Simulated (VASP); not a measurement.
# ThP (Fm-3m) in VASP: single point with PBEsol

Aim: the single point of ThP with PBEsol.

All numbers are computed with VASP 6.6.1; they aren't measurements. Logs are shortened: lines on timing, memory, paths and dates and some standing lists are left out, and cuts for length are marked.

**1. The cell of the first run**

The structure is cubic, space group Fm-3m (No. 225). The conventional cell has a = 5.824 Å, b = 5.824 Å, c = 5.824 Å, α = 90.00°, β = 90.00°, γ = 90.00°. Within 3.8 Å of Th (site symmetry m-3m) lie 6 P at 2.91 Å. Within 3.8 Å of P (site symmetry m-3m) lie 6 Th at 2.91 Å.

**2. Single point, PBEsol**

File INCAR:

```
ALGO     = Normal         # electronic algorithm
EDIFF    = 1E-6           # SCF threshold, eV
ENCUT    = 500            # plane-wave cutoff, eV
GGA      = PS             # functional
GGA_COMPAT= False        
ISIF     = 2              # what is computed and relaxed
ISMEAR   = -1             # smearing method
LASPH    = True           # aspherical terms in the spheres
LCHARG   = True           # write CHGCAR
LELF     = True           # ELF
LMAXMIX  = 6              # l up to which the mixer works
LREAL    = False          # projectors in reciprocal space
LVHAR    = True         
LWAVE    = False          # write WAVECAR
NBANDS   = 16             # bands
NELM     = 200            # most SCF steps
PREC     = Accurate       # precision mode
SIGMA    = 0.1            # smearing width, eV
```

File KPOINTS:

```
k-points
0
Gamma
  6 6 6
```

File POSCAR:

```
ThP
1.0
    0.0000000000      2.9120000000      2.9120000000
    2.9120000000      0.0000000000      2.9120000000
    2.9120000000      2.9120000000      0.0000000000
Th P
1 1
Direct
    0.5000000000      0.5000000000      0.5000000000
    0.0000000000      0.0000000000      0.0000000000
```

Potentials or basis: VASP PAW PBE potentials, release 64 (Th, P).

Started as:

```
$ cat potpaw_PBE.64/Th/POTCAR potpaw_PBE.64/P/POTCAR > POTCAR
$ mpirun -np 1 vasp_std > vasp.out
```

OUTCAR:

```text
EDIFF = 1E-6
   ENCUT = 500
   GGA = PS
   ISIF = 2
   ISMEAR = -1
   LASPH = True
   LREAL = False
   NELM = 200
   PREC = Accurate

 ion  position               nearest neighbor table
   1  0.500  0.500  0.500-   2 2.91   2 2.91   2 2.91   2 2.91   2 2.91   2 2.91
   2  0.000  0.000  0.000-   1 2.91   1 2.91   1 2.91   1 2.91   1 2.91   1 2.91

  LATTYP: Found a face centered cubic cell.
 ALAT       =     5.8240000000

  Lattice vectors:

 A1 = (   0.0000000000,   2.9120000000,   2.9120000000)
 A2 = (   2.9120000000,   0.0000000000,   2.9120000000)
 A3 = (   2.9120000000,   2.9120000000,   0.0000000000)

Analysis of symmetry for initial positions (statically):
=====================================================================
 Subroutine PRICEL returns:
 Original cell was already a primitive cell.

 Routine SETGRP: Setting up the symmetry group for a
 face centered cubic supercell.

 Subroutine GETGRP returns: Found 48 space group operations
 (whereof 48 operations were pure point group operations)
 out of a pool of 48 trial point group operations.

The static configuration has the point symmetry O_h .

Analysis of symmetry for dynamics (positions and initial velocities):
=====================================================================
 Subroutine PRICEL returns:
 Original cell was already a primitive cell.

 Routine SETGRP: Setting up the symmetry group for a
 face centered cubic supercell.

 Subroutine GETGRP returns: Found 48 space group operations
 (whereof 48 operations were pure point group operations)
 out of a pool of 48 trial point group operations.

The dynamic configuration has the point symmetry O_h .

 Subroutine INISYM returns: Found 48 space group operations
 (whereof 48 operations are pure point group operations),
 and found     1 'primitive' translations

----------------------------------------------------------------------------------------

                                     Primitive cell

  volume of cell :      49.3860

  direct lattice vectors                    reciprocal lattice vectors
     0.000000000  2.912000000  2.912000000    -0.171703297  0.171703297  0.171703297
     2.912000000  0.000000000  2.912000000     0.171703297 -0.171703297  0.171703297
     2.912000000  2.912000000  0.000000000     0.171703297  0.171703297 -0.171703297

  length of vectors
     4.118189894  4.118189894  4.118189894     0.297398834  0.297398834  0.297398834

  position of ions in fractional coordinates (direct lattice)
     0.500000000  0.500000000  0.500000000
     0.000000000  0.000000000  0.000000000

  ion indices of the primitive-cell ions
   primitive index   ion index
                 1           1
                 2           2

----------------------------------------------------------------------------------------

 KPOINTS: k-points

Automatic generation of k-mesh.
 Grid dimensions read from file:
 generate k-points for:    6    6    6

 Generating k-lattice:

  Cartesian coordinates                     Fractional coordinates (reciprocal lattice)
    -0.028617216  0.028617216  0.028617216     0.166666667  0.000000000  0.000000000
     0.028617216 -0.028617216  0.028617216     0.000000000  0.166666667  0.000000000
     0.028617216  0.028617216 -0.028617216     0.000000000  0.000000000  0.166666667

  Length of vectors
     0.049566472  0.049566472  0.049566472

  Shift w.r.t. Gamma in fractional coordinates (k-lattice)
     0.000000000  0.000000000  0.000000000

 Subroutine IBZKPT returns following result:
 ===========================================

 Found     16 irreducible k-points:

 Following reciprocal coordinates:
            Coordinates               Weight
  0.000000  0.000000  0.000000      1.000000
  0.166667  0.000000  0.000000      8.000000
  0.333333  0.000000  0.000000      8.000000
  0.500000  0.000000  0.000000      4.000000
  0.166667  0.166667  0.000000      6.000000
  0.333333  0.166667  0.000000     24.000000
[... 8 lines left out ...]
 -0.333333  0.333333  0.166667     24.000000
 -0.333333  0.500000  0.166667     12.000000
   k-points           NKPTS =     16   k-points in BZ     NKDIM =     16   number of bands    NBANDS=     16
   number of dos      NEDOS =    301   number of ions     NIONS =      2
   total plane-waves  NPLWV =  27000
   dimension x,y,z NGX =    30 NGY =   30 NGZ =   30
   dimension x,y,z NGXF=    60 NGYF=   60 NGZF=   60
   ions per type =               1   1
   NGX,Y,Z   is equivalent  to a cutoff of  12.11, 12.11, 12.11 a.u.
   NGXF,Y,Z  is equivalent  to a cutoff of  24.22, 24.22, 24.22 a.u.
 SYSTEM =  unknown system
   PREC   = accura    normal or accurate (medium, high low for compatibility)
   ISTART =      0    job   : 0-new  1-cont  2-samecut
   ICHARG =      2    charge: 1-file 2-atom 10-const
   ISPIN  =      1    spin polarized calculation?
   LNONCOLLINEAR =      F non collinear calculations
   LSORBIT =      F    spin-orbit coupling
   LASPH  =      T    aspherical Exc in radial PAW
   ENCUT  =  500.0 eV  36.75 Ry    6.06 a.u.   7.51  7.51  7.51*2*pi/ulx,y,z
   NELM   =    200;   NELMIN=  2; NELMDL= -5     # of ELM steps
   EDIFF  = 0.1E-05   stopping-criterion for ELM
   LREAL  =      F    real-space projection
   EDIFFG = 0.1E-04   stopping-criterion for IOM
   NSW    =      0    number of steps for IOM
   IBRION =     -1    ionic relax: 0-MD 1-quasi-New 2-CG
   NFREE  =      0    steps in history (QN), initial steepest desc. (CG)
   ISIF   =      2    stress and relaxation
   ISYM   =      2    0-nonsym 1-usesym 2-fastsym
   POTIM  = 0.5000    time-step for ionic-motion
   TEBEG  =    0.0;   TEEND  =   0.0 temperature during run
   PSTRESS=    0.0 pullay stress
   NELECT =      17.0000    total number of electrons
   NUPDOWN=      -1.0000    fix difference up-down
   EMIN   =  10.00;   EMAX   =-10.00  energy-range for DOS
   EFERMI =   0.00;   METHOD = LEGACY
   ISMEAR =    -1;   SIGMA  =   0.10  broadening in eV -4-tet -1-fermi 0-gaus
   EFERMI_NEDOS =   21; number of points for ismear=-14 and -15
   IALGO  =     38    algorithm
   IMIX   =      4    mixing-type and parameters
     AMIX     =   0.40;   BMIX     =  1.00
     AMIX_MAG =   1.60;   BMIX_MAG =  1.00
  volume/ion in A,a.u.               =      24.69       166.64
  Fermi-wavevector in a.u.,A,eV,Ry     =   1.147334  2.168146 17.910366  1.316375
  Thomas-Fermi vector in A             =   2.284014
   LORBIT       =      0    0 simple, 1 ext, 2 COOP (PROOUT), +10 PAW based schemes
   GGA     = PS    functional components
   LHFCALC =     F    Hartree Fock is set to
   AEXX    =    0.0000 exact exchange contribution
   IVDW    =     0    specifies the selected vdW correction
   LEPSILON=     F    determine dielectric tensor
   LRPA    =     F    only Hartree local field effects (RPA)
 non-spin polarized calculation
  energy-cutoff  :      500.00
  volume of cell :       49.39
 maximum number of plane-waves:      1278
   NGX = 15   NGY = 15   NGZ = 15

 number of electron      16.9999999 magnetization

 Free energy of the ion-electron system (eV)
  ---------------------------------------------------
  ext. energy  EPLUGINS =         0.00000000
  ---------------------------------------------------
  free energy    TOTEN  =       -17.02885949 eV

  energy without entropy =      -16.99878628  energy(sigma->0) =      -17.01382288

 E-fermi :   7.5636     XC(G=0): -10.7784

 val. band max:        7.5213522627   @ k =   0.1667   0.0000   0.0000
 cond. band min:       7.6233811777   @ k =   0.0000   0.0000   0.0000
 fundamental gap:      0.1020289150
 Fermi energy:         7.5636095748

 k-point     1 :       0.0000    0.0000    0.0000
  band No.  band energies     occupation
      1     -32.0560      2.00000
      2      -9.7345      2.00000
      3      -9.7345      2.00000
      4      -9.7345      2.00000
      5      -3.5345      2.00000
      6       5.8818      2.00000
[... 8 lines left out ...]
     15      10.4044      0.00000
     16      10.4333      0.00000

 k-point     2 :       0.1667    0.0000    0.0000
  band No.  band energies     occupation
      1     -32.0453      2.00000
      2     -10.0423      2.00000
      3      -9.7555      2.00000
      4      -9.7555      2.00000
      5      -2.9845      2.00000
      6       4.7347      2.00000
[... 8 lines left out ...]
     15      10.4433      0.00000
     16      10.5439      0.00000

 k-point     3 :       0.3333    0.0000    0.0000
  band No.  band energies     occupation
      1     -32.0237      2.00000
      2     -10.5630      2.00000
      3      -9.7970      2.00000
      4      -9.7970      2.00000
      5      -1.8644      2.00000
      6       3.0912      2.00000
[... 8 lines left out ...]
     15      10.4635      0.00000
     16      10.9074      0.00000

 k-point     4 :       0.5000    0.0000    0.0000
  band No.  band energies     occupation
      1     -32.0128      2.00000
      2     -10.7905      2.00000
      3      -9.8174      2.00000
      4      -9.8174      2.00000
      5      -1.2131      2.00000
      6       2.2936      2.00000
[... 8 lines left out ...]
     15      10.4737      0.00000
     16      11.2933      0.00000
[... 172 lines left out ...]
 k-point    14 :       0.5000    0.3333    0.1667
  band No.  band energies     occupation
      1     -32.0096      2.00000
      2     -10.4808      2.00000
      3     -10.0881      2.00000
      4      -9.9158      2.00000
      5      -2.1566      2.00000
      6       3.5838      2.00000
[... 8 lines left out ...]
     15      10.3132      0.00000
     16      11.2041      0.00000

 k-point    15 :      -0.3333    0.3333    0.1667
  band No.  band energies     occupation
      1     -32.0025      2.00000
      2     -10.4960      2.00000
      3     -10.1827      2.00000
      4      -9.9802      2.00000
      5      -2.0895      2.00000
      6       3.5522      2.00000
[... 8 lines left out ...]
     15      10.2651      0.00000
     16      11.3162      0.00000

 k-point    16 :      -0.3333    0.5000    0.1667
  band No.  band energies     occupation
      1     -31.9991      2.00000
      2     -10.4123      2.00000
      3     -10.1753      2.00000
      4     -10.1150      2.00000
      5      -2.5081      2.00000
      6       4.3877      2.00000
[... 8 lines left out ...]
     15      10.2352      0.00000
     16      11.4443      0.00000

------------------------ aborting loop because EDIFF is reached ----------------------------------------

  FORCE on cell =-STRESS in cart. coord.  units (eV):
  Direction    XX          YY          ZZ          XY          YZ          ZX
  --------------------------------------------------------------------------------------
  -------------------------------------------------------------------------------------
  Total       -0.3586113     -0.3586113     -0.3586113      0.0000000     -0.0000000      0.0000000
  in kB      -11.6340379    -11.6340379    -11.6340379      0.0000000     -0.0000000      0.0000000
  external PRESSURE =     -11.6340379 kB  Pullay stress =       0.0000000 kB

 VOLUME and BASIS-vectors are now :
 -----------------------------------------------------------------------------
  energy-cutoff  :      500.00
  volume of cell :       49.39
      direct lattice vectors                 reciprocal lattice vectors
     0.000000000  2.912000000  2.912000000    -0.171703297  0.171703297  0.171703297
     2.912000000  0.000000000  2.912000000     0.171703297 -0.171703297  0.171703297
     2.912000000  2.912000000  0.000000000     0.171703297  0.171703297 -0.171703297

 POSITION                                       TOTAL-FORCE (eV/Angst)
 -----------------------------------------------------------------------------------
      2.91200      2.91200      2.91200         0.000000     -0.000000      0.000000
      0.00000      0.00000      0.00000        -0.000000      0.000000     -0.000000
 -----------------------------------------------------------------------------------
    total drift:                               -0.000000     -0.000000      0.000000

  FREE ENERGIE OF THE ION-ELECTRON SYSTEM (eV)
  ---------------------------------------------------
  free  energy   TOTEN  =       -17.0288594851 eV

  energy  without entropy=      -16.9987862797  energy(sigma->0) =      -17.01382288
```

It took 16 s on 1 thread of Intel Xeon Platinum 8259CL at 2.50GHz (Skylake/Cascade Lake), shared host; peak memory 0.18 GiB.

What came out:

| Property | Result |
| --- | --- |
| Free energy | -17.0289 eV |
| Pressure | -1.2 GPa |
| Band gap on the k mesh | zero (an odd number of electrons rules out a gap without spin polarisation) |

Caveat: the PAW data sets were made with another functional, which shifts forces and pressure a little; spin-orbit coupling is left out, which moves the levels of the heavy elements.

The gap in the log of VASP goes by the Fermi energy; the results here count the filled bands.